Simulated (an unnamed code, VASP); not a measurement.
# One calculation of TiHg, two programs

```
Ti Hg
1.0
     2.96159    0.00000    0.00000
     0.00000    2.96165    0.00000
     0.00000    0.00000    4.06744
Ti Hg
1 1
Direct
  0.50410 0.49056 0.49975
  0.00410 0.99055 0.99975
```

Alike in both runs: functional PBEsol; k mesh 7 × 7 × 6; occupations fermi-dirac, width 0.05 eV; no spin polarisation.

The unnamed code relaxed the structure, and its values are those at the end. VASP's run is a single point on that final structure, the one shown.

|  | VASP | unnamed code |
| --- | --- | --- |
| version | VASP 6.6.1 | unnamed code |
| potentials or method | VASP PAW PBE potentials, release 64 (Ti_sv, Hg), cutoff 520 eV | all-electron LAPW, scalar-relativistic |

```csv
,VASP,unnamed code,unnamed code less VASP
pressure (GPa),0.6,0.0,-0.55
```

The unnamed code ran all-electron here, so the differences hold the error of VASP's frozen core and of both bases.

Caveats: the PAW data sets were made with another functional, which shifts forces and pressure a little (VASP). The runs have no spin-orbit coupling, so splittings on Hg are missing.

Cost of the runs:

|  | unnamed code | VASP |
| --- | --- | --- |
| wall time | 7.3 min | not given |
| run on | 1 thread | 1 core |
| processor | not recorded | Intel Xeon 6975P-C (Granite Rapids) |
| launch command | `dft run input.yaml --threads 1 --pin off --max-ram 2048MiB --backend cpu --events-out ev --progress --plain --runs-dir out` | `mpirun -np 1 vasp_std > vasp.out` |

Each run was timed once on a shared host, so it is rough. The unnamed code's time covers its whole relaxation, of 7 steps. The unnamed code was a development build. These times show the scale of the cost.
